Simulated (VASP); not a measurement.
# CdAu (Pm-3m) in VASP: a series of runs

The runs below take CdAu through single point, with r2SCAN.

All numbers are computed with VASP 6.6.1; they aren't measurements. Logs are shortened: lines on timing, memory, paths and dates and some standing lists are left out, and cuts for length are marked.

## (1) The structure

The structure is cubic, space group Pm-3m (No. 221). The conventional cell has a = 3.318 Å, b = 3.318 Å, c = 3.318 Å, α = 90.00°, β = 90.00°, γ = 90.00°. Cd (site symmetry m-3m) is surrounded by 8 Au at 2.87 Å. Au (site symmetry m-3m) is surrounded by 8 Cd at 2.87 Å.

## (2) Single point, r2SCAN

POSCAR reads:

```
CdAu
1.0
    3.3182502619      0.0000000000      0.0000000000
    0.0000000000      3.3182502619      0.0000000000
    0.0000000000      0.0000000000      3.3182502619
Cd Au
1 1
Direct
    0.5000000000      0.5000000000      0.5000000000
    0.0000000000      0.0000000000      0.0000000000
```

INCAR.step1 reads:

```
ALGO = Normal ; EDIFF = 1E-4
ENCUT = 520 ; GGA = PE
ISMEAR = 0 ; LASPH = True
LCHARG = False ; LREAL = False
LWAVE = True ; NBANDS = 18
NELM = 100 ; PREC = Accurate
SIGMA = 0.1
```

INCAR.step2 reads:

```
ALGO = Normal ; EDIFF = 1E-6
ENCUT = 520 ; ISIF = 2
ISMEAR = 0 ; ISTART = 1
LASPH = True ; LCHARG = False
LMIXTAU = True ; LREAL = False
LWAVE = False ; METAGGA = R2SCAN
NBANDS = 18 ; NELM = 100
PREC = Accurate ; SIGMA = 0.1
```

KPOINTS reads:

```
k-points
0
Gamma
  12 12 12
```

Potentials or basis: VASP PAW PBE potentials, release 64 (Cd, Au).

Launch:

```sh
$ cat potpaw_PBE.64/Cd/POTCAR potpaw_PBE.64/Au/POTCAR > POTCAR
$ cp INCAR.step1 INCAR
$ mpirun -np 1 vasp_std > vasp.out
$ cp INCAR.step2 INCAR
$ mpirun -np 1 vasp_std > vasp.out
```

OUTCAR:

```text
EDIFF = 1E-6
   ENCUT = 520
   ISIF = 2
   ISMEAR = 0
   ISTART = 1
   LASPH = True
   LREAL = False
   METAGGA = R2SCAN
   NELM = 100
   PREC = Accurate

 ion  position               nearest neighbor table
   1  0.500  0.500  0.500-   2 2.87   2 2.87   2 2.87   2 2.87   2 2.87   2 2.87   2 2.87   2 2.87

   2  0.000  0.000  0.000-   1 2.87   1 2.87   1 2.87   1 2.87   1 2.87   1 2.87   1 2.87   1 2.87

  LATTYP: Found a simple cubic cell.
 ALAT       =     3.3182502619

  Lattice vectors:

 A1 = (   3.3182502619,   0.0000000000,   0.0000000000)
 A2 = (   0.0000000000,   3.3182502619,   0.0000000000)
 A3 = (   0.0000000000,   0.0000000000,   3.3182502619)

Analysis of symmetry for initial positions (statically):
=====================================================================
 Subroutine PRICEL returns:
 Original cell was already a primitive cell.

 Routine SETGRP: Setting up the symmetry group for a
 simple cubic supercell.

 Subroutine GETGRP returns: Found 48 space group operations
 (whereof 48 operations were pure point group operations)
 out of a pool of 48 trial point group operations.

The static configuration has the point symmetry O_h .

Analysis of symmetry for dynamics (positions and initial velocities):
=====================================================================
 Subroutine PRICEL returns:
 Original cell was already a primitive cell.

 Routine SETGRP: Setting up the symmetry group for a
 simple cubic supercell.

 Subroutine GETGRP returns: Found 48 space group operations
 (whereof 48 operations were pure point group operations)
 out of a pool of 48 trial point group operations.

The dynamic configuration has the point symmetry O_h .

 Subroutine INISYM returns: Found 48 space group operations
 (whereof 48 operations are pure point group operations),
 and found     1 'primitive' translations

----------------------------------------------------------------------------------------

                                     Primitive cell

  volume of cell :      36.5365

  direct lattice vectors                    reciprocal lattice vectors
     3.318250262  0.000000000  0.000000000     0.301363647  0.000000000  0.000000000
     0.000000000  3.318250262  0.000000000     0.000000000  0.301363647  0.000000000
     0.000000000  0.000000000  3.318250262     0.000000000  0.000000000  0.301363647

  length of vectors
     3.318250262  3.318250262  3.318250262     0.301363647  0.301363647  0.301363647

  position of ions in fractional coordinates (direct lattice)
     0.500000000  0.500000000  0.500000000
     0.000000000  0.000000000  0.000000000

  ion indices of the primitive-cell ions
   primitive index   ion index
                 1           1
                 2           2

----------------------------------------------------------------------------------------

 KPOINTS: k-points

Automatic generation of k-mesh.
 Grid dimensions read from file:
 generate k-points for:   12   12   12

 Generating k-lattice:

  Cartesian coordinates                     Fractional coordinates (reciprocal lattice)
     0.025113637  0.000000000  0.000000000     0.083333333  0.000000000  0.000000000
     0.000000000  0.025113637  0.000000000     0.000000000  0.083333333  0.000000000
     0.000000000  0.000000000  0.025113637     0.000000000  0.000000000  0.083333333

  Length of vectors
     0.025113637  0.025113637  0.025113637

  Shift w.r.t. Gamma in fractional coordinates (k-lattice)
     0.000000000  0.000000000  0.000000000

 Subroutine IBZKPT returns following result:
 ===========================================

 Found     84 irreducible k-points:

 Following reciprocal coordinates:
            Coordinates               Weight
  0.000000  0.000000  0.000000      1.000000
  0.083333  0.000000  0.000000      6.000000
  0.166667  0.000000  0.000000      6.000000
  0.250000  0.000000  0.000000      6.000000
  0.333333  0.000000  0.000000      6.000000
  0.416667  0.000000  0.000000      6.000000
[... 16 lines left out ...]
  0.333333  0.333333  0.000000     12.000000
  0.416667  0.333333  0.000000     24.000000
 [... further k-points ...]
   k-points           NKPTS =     84   k-points in BZ     NKDIM =     84   number of bands    NBANDS=     18
   number of dos      NEDOS =    301   number of ions     NIONS =      2
   total plane-waves  NPLWV =  21952
   dimension x,y,z NGX =    28 NGY =   28 NGZ =   28
   dimension x,y,z NGXF=    56 NGYF=   56 NGZF=   56
   ions per type =               1   1
   NGX,Y,Z   is equivalent  to a cutoff of  14.03, 14.03, 14.03 a.u.
   NGXF,Y,Z  is equivalent  to a cutoff of  28.06, 28.06, 28.06 a.u.
 SYSTEM =  unknown system
   PREC   = accura    normal or accurate (medium, high low for compatibility)
   ISTART =      1    job   : 0-new  1-cont  2-samecut
   ICHARG =      0    charge: 1-file 2-atom 10-const
   ISPIN  =      1    spin polarized calculation?
   LNONCOLLINEAR =      F non collinear calculations
   LSORBIT =      F    spin-orbit coupling
   LASPH  =      T    aspherical Exc in radial PAW
   ENCUT  =  520.0 eV  38.22 Ry    6.18 a.u.   6.17  6.17  6.17*2*pi/ulx,y,z
   NELM   =    100;   NELMIN=  2; NELMDL=  0     # of ELM steps
   EDIFF  = 0.1E-05   stopping-criterion for ELM
   LREAL  =      F    real-space projection
   EDIFFG = 0.1E-04   stopping-criterion for IOM
   NSW    =      0    number of steps for IOM
   IBRION =     -1    ionic relax: 0-MD 1-quasi-New 2-CG
   NFREE  =      0    steps in history (QN), initial steepest desc. (CG)
   ISIF   =      2    stress and relaxation
   ISYM   =      2    0-nonsym 1-usesym 2-fastsym
   POTIM  = 0.5000    time-step for ionic-motion
   TEBEG  =    0.0;   TEEND  =   0.0 temperature during run
   PSTRESS=    0.0 pullay stress
   NELECT =      23.0000    total number of electrons
   NUPDOWN=      -1.0000    fix difference up-down
   EMIN   =  10.00;   EMAX   =-10.00  energy-range for DOS
   EFERMI =   0.00;   METHOD = LEGACY
   ISMEAR =     0;   SIGMA  =   0.10  broadening in eV -4-tet -1-fermi 0-gaus
   EFERMI_NEDOS =   21; number of points for ismear=-14 and -15
   IALGO  =     38    algorithm
   IMIX   =      4    mixing-type and parameters
     AMIX     =   0.40;   BMIX     =  1.00
     AMIX_MAG =   1.60;   BMIX_MAG =  1.00
  volume/ion in A,a.u.               =      18.27       123.28
  Fermi-wavevector in a.u.,A,eV,Ry     =   1.403056  2.651391 26.783964  1.968566
  Thomas-Fermi vector in A             =   2.525756
   LORBIT       =      0    0 simple, 1 ext, 2 COOP (PROOUT), +10 PAW based schemes
   METAGGA = R2SCAN    functional components
   LHFCALC =     F    Hartree Fock is set to
   AEXX    =    0.0000 exact exchange contribution
   IVDW    =     0    specifies the selected vdW correction
   LEPSILON=     F    determine dielectric tensor
   LRPA    =     F    only Hartree local field effects (RPA)
 non-spin polarized calculation
 Gauss-broadening in eV      SIGMA  =   0.10
  energy-cutoff  :      520.00
  volume of cell :       36.54
 maximum number of plane-waves:      1021
 NGX is ok and might be reduce to    28
   NGX = 13   NGY = 13   NGZ = 13

 number of electron      23.0000005 magnetization

 Free energy of the ion-electron system (eV)
  ---------------------------------------------------
  ext. energy  EPLUGINS =         0.00000000
  ---------------------------------------------------
  free energy    TOTEN  =       -71.07850739 eV

  energy without entropy =      -71.07575815  energy(sigma->0) =      -71.07713277

 E-fermi :   6.4473     XC(G=0): -12.9937

 val. band max:        6.4354281184   @ k =   0.3333   0.2500   0.0000
 cond. band min:       6.4581265320   @ k =   0.3333   0.1667   0.1667
 fundamental gap:      0.0226984136
 Fermi energy:         6.4473174175

 k-point     1 :       0.0000    0.0000    0.0000
  band No.  band energies     occupation
      1      -3.7462      2.00000
      2      -3.6556      2.00000
      3      -3.6556      2.00000
      4      -2.8870      2.00000
      5      -2.8870      2.00000
      6      -2.8870      2.00000
[... 10 lines left out ...]
     17      18.7207      0.00000
     18      23.4480      0.00000

 k-point     2 :       0.0833    0.0000    0.0000
  band No.  band energies     occupation
      1      -3.6388      2.00000
      2      -3.6372      2.00000
      3      -3.6033      2.00000
      4      -2.8947      2.00000
      5      -2.8947      2.00000
      6      -2.8769      2.00000
[... 10 lines left out ...]
     17      19.2231      0.00000
     18      23.2259      0.00000

 k-point     3 :       0.1667    0.0000    0.0000
  band No.  band energies     occupation
      1      -3.5860      2.00000
      2      -3.5186      2.00000
      3      -3.2601      2.00000
      4      -2.9157      2.00000
      5      -2.9157      2.00000
      6      -2.8490      2.00000
[... 10 lines left out ...]
     17      20.8263      0.00000
     18      22.7491      0.00000

 k-point     4 :       0.2500    0.0000    0.0000
  band No.  band energies     occupation
      1      -3.5137      2.00000
      2      -3.3743      2.00000
      3      -2.9438      2.00000
      4      -2.9438      2.00000
      5      -2.8101      2.00000
      6      -2.6861      2.00000
[... 375 lines left out ...]
      4      -3.0093      2.00000
      5      -2.8025      2.00000
      6       0.2610      2.00000
[... 10 lines left out ...]
     17      18.3765      0.00000
     18      19.3714      0.00000

 k-point    23 :       0.3333    0.3333    0.0000
  band No.  band energies     occupation
      1      -3.5664      2.00000
      2      -3.3632      2.00000
      3      -3.1565      2.00000
      4      -3.0251      2.00000
      5      -2.7861      2.00000
      6      -0.2470      2.00000
[... 10 lines left out ...]
     17      19.6192      0.00000
     18      20.6247      0.00000

 k-point    24 :       0.4167    0.3333    0.0000
  band No.  band energies     occupation
      1      -3.6561      2.00000
      2      -3.3640      2.00000
      3      -3.1844      2.00000
      4      -3.1002      2.00000
      5      -2.6718      2.00000
      6       0.0301      2.00000
[... 10 lines left out ...]
     17      19.1435      0.00000
     18      19.7324      0.00000

 [... further k-points ...]
[... 5 lines left out ...]
  --------------------------------------------------------------------------------------
  -------------------------------------------------------------------------------------
  Total        0.9664253      0.9664253      0.9664253      0.0000000     -0.0000000      0.0000000
  in kB       42.3790746     42.3790746     42.3790746      0.0000000     -0.0000000      0.0000000
  external PRESSURE =      42.3790746 kB  Pullay stress =       0.0000000 kB

 VOLUME and BASIS-vectors are now :
 -----------------------------------------------------------------------------
  energy-cutoff  :      520.00
  volume of cell :       36.54
      direct lattice vectors                 reciprocal lattice vectors
     3.318250262  0.000000000  0.000000000     0.301363647  0.000000000  0.000000000
     0.000000000  3.318250262  0.000000000     0.000000000  0.301363647  0.000000000
     0.000000000  0.000000000  3.318250262     0.000000000  0.000000000  0.301363647

 POSITION                                       TOTAL-FORCE (eV/Angst)
 -----------------------------------------------------------------------------------
      1.65913      1.65913      1.65913         0.000000      0.000000      0.000000
      0.00000      0.00000      0.00000         0.000000      0.000000      0.000000
 -----------------------------------------------------------------------------------
    total drift:                                0.000000      0.000000      0.000000

  FREE ENERGIE OF THE ION-ELECTRON SYSTEM (eV)
  ---------------------------------------------------
  free  energy   TOTEN  =       -71.0785073941 eV

  energy  without entropy=      -71.0757581547  energy(sigma->0) =      -71.07713277
```

Wall time 1.7 min (1 thread of Intel Xeon 6975P-C (Granite Rapids), shared host); peak memory 0.2 GiB.

What came out:

- Free energy: -71.0785 eV
- Pressure: 4.2 GPa
- Band gap on the k mesh: none (metal or under the smearing width)

Levels at points of the mesh, in eV from the Fermi level:
```
           k point  band 8  band 9  band 10  band 11  band 12  band 13  band 14  band 15
(0.00, 0.00, 0.00)   -5.44   -4.05    -4.05    -4.05     5.03     5.03     5.03     8.66
(0.50, 0.00, 0.00)   -5.06   -5.05    -5.05    -4.28    -2.95    10.88    10.88    11.47
(0.50, 0.50, 0.00)   -4.25   -4.25    -3.64    -1.77    -1.77     0.29     2.60    11.64
(0.50, 0.50, 0.50)   -6.22   -3.60    -3.60     1.96     2.54     3.95     3.95     3.95
```

Caveat: the PAW data sets were made with another functional, which shifts forces and pressure a little.

## (3) Single point, r2SCAN (the database's cell and atoms)

POSCAR reads:

```
CdAu
1.0
    3.3200000000      0.0000000000      0.0000000000
    0.0000000000      3.3200000000      0.0000000000
    0.0000000000      0.0000000000      3.3200000000
Cd Au
1 1
Direct
    0.5000000000      0.5000000000      0.5000000000
    0.0000000000      0.0000000000      0.0000000000
```

INCAR.step1 reads:

```
SYSTEM = CdAu
PREC = Accurate
ENCUT = 520
ISMEAR = 0
SIGMA = 0.1
LREAL = .False.
LASPH = .True.
NELM = 60
NBANDS = 18
GGA = PE
ALGO = Normal
EDIFF = 1E-4
LWAVE = .True.
LCHARG = .False.
```

INCAR.step2 reads:

```
SYSTEM = CdAu
PREC = Accurate
ENCUT = 520
EDIFF = 1E-6
ISMEAR = 0
SIGMA = 0.1
LREAL = .False.
LASPH = .True.
NELM = 60
ALGO = Normal
ISIF = 2
LWAVE = .False.
LCHARG = .False.
METAGGA = R2SCAN
LMIXTAU = .True.
NBANDS = 18
ISTART = 1
```

KPOINTS reads:

```
regular mesh
0
Gamma
  12 12 12
  0 0 0
```

Potentials or basis: VASP PAW PBE potentials, release 64 (Cd, Au).

Launch:

```sh
$ cat potpaw_PBE.64/Cd/POTCAR potpaw_PBE.64/Au/POTCAR > POTCAR
$ cp INCAR.step1 INCAR
$ mpirun -np 1 vasp_std > vasp.out
$ cp INCAR.step2 INCAR
$ mpirun -np 1 vasp_std > vasp.out
```

It took 95 s on 1 thread of Intel Xeon 6975P-C (Granite Rapids), shared host; peak memory 0.2 GiB.

Results (log left out):

```yaml
Free_energy: -71.0800 eV
Pressure: 4.0 GPa
Band_gap_on_the_k_mesh: none (metal or under the smearing width)
```

Levels at points of the mesh, in eV from the Fermi level:
| k point | band 7 | band 8 | band 9 | band 10 | band 11 | band 12 | band 13 | band 14 | band 15 | band 16 |
| --- | --- | --- | --- | --- | --- | --- | --- | --- | --- | --- |
| (0.00, 0.00, 0.00) | -5.43 | -5.43 | -4.05 | -4.05 | -4.05 | 5.02 | 5.02 | 5.02 | 8.64 | 12.26 |
| (0.50, 0.00, 0.00) | -5.75 | -5.05 | -5.05 | -5.05 | -4.28 | -2.95 | 10.87 | 10.87 | 11.46 | 11.46 |
| (0.50, 0.50, 0.00) | -5.09 | -4.25 | -4.25 | -3.64 | -1.77 | -1.77 | 0.29 | 2.59 | 11.63 | 12.02 |
| (0.50, 0.50, 0.50) | -6.21 | -6.21 | -3.60 | -3.60 | 1.95 | 2.54 | 3.95 | 3.95 | 3.95 | 5.62 |

Caveat: the PAW data sets were made with another functional, which shifts forces and pressure a little. Spin-orbit coupling is left out, which matters for the levels of Au.

## (4) Single point, r2SCAN

This run uses another cell than the first one, of 18.83 Å³/atom, 1.031 times its volume.

POSCAR reads:

```
CdAu
1.0
    3.3521122972      0.0000000000      0.0000000000
    0.0000000000      3.3521122972      0.0000000000
    0.0000000000      0.0000000000      3.3521122972
Cd Au
1 1
Direct
    0.5000000000      0.5000000000      0.5000000000
    0.0000000000      0.0000000000      0.0000000000
```

INCAR.step1 reads:

```
PREC = Accurate
ENCUT = 520
ISMEAR = 0
SIGMA = 0.1
LREAL = F
LASPH = T
NELM = 100
NBANDS = 18
GGA = PE
ALGO = Normal
EDIFF = 1E-4
LWAVE = T
LCHARG = F
```

INCAR.step2 reads:

```
PREC = Accurate
ENCUT = 520
EDIFF = 1E-7
ISMEAR = 0
SIGMA = 0.1
LREAL = F
LASPH = T
NELM = 100
ALGO = Normal
ISIF = 2
LWAVE = F
LCHARG = F
METAGGA = R2SCAN
LMIXTAU = T
NBANDS = 18
ISTART = 1
```

KPOINTS reads:

```
regular mesh
0
Gamma
  12 12 12
```

Launch:

```sh
$ cat potpaw_PBE.64/Cd/POTCAR potpaw_PBE.64/Au/POTCAR > POTCAR
$ cp INCAR.step1 INCAR
$ mpirun -np 1 vasp_std > vasp.out
$ cp INCAR.step2 INCAR
$ mpirun -np 1 vasp_std > vasp.out
```

Wall time 88 s (1 thread of Intel Xeon 6975P-C (Granite Rapids), shared host); peak memory 0.21 GiB.

The run converged. Its results:

- Free energy: -71.0956 eV
- Pressure: 0.6 GPa
- Band gap on the k mesh: none (metal or under the smearing width)

Levels at points of the mesh, in eV from the Fermi level:
```
           k point  band 7  band 8  band 9  band 10  band 11  band 12  band 13  band 14  band 15  band 16
(0.00, 0.00, 0.00)   -5.30   -5.30   -3.98    -3.98    -3.98     4.98     4.98     4.98     8.29    12.04
(0.50, 0.00, 0.00)   -5.58   -4.94   -4.92    -4.92    -4.19    -2.92    10.67    10.67    11.21    11.35
(0.50, 0.50, 0.00)   -4.98   -4.18   -4.18    -3.58    -1.64    -1.64     0.20     2.43    11.42    11.94
(0.50, 0.50, 0.50)   -6.02   -6.02   -3.55    -3.55     1.84     2.42     3.91     3.91     3.91     5.50
```

Caveat: the PAW data sets were made with another functional, which shifts forces and pressure a little. The run has no spin-orbit coupling, so splittings on Au are missing.

[end of part 1 of 2]
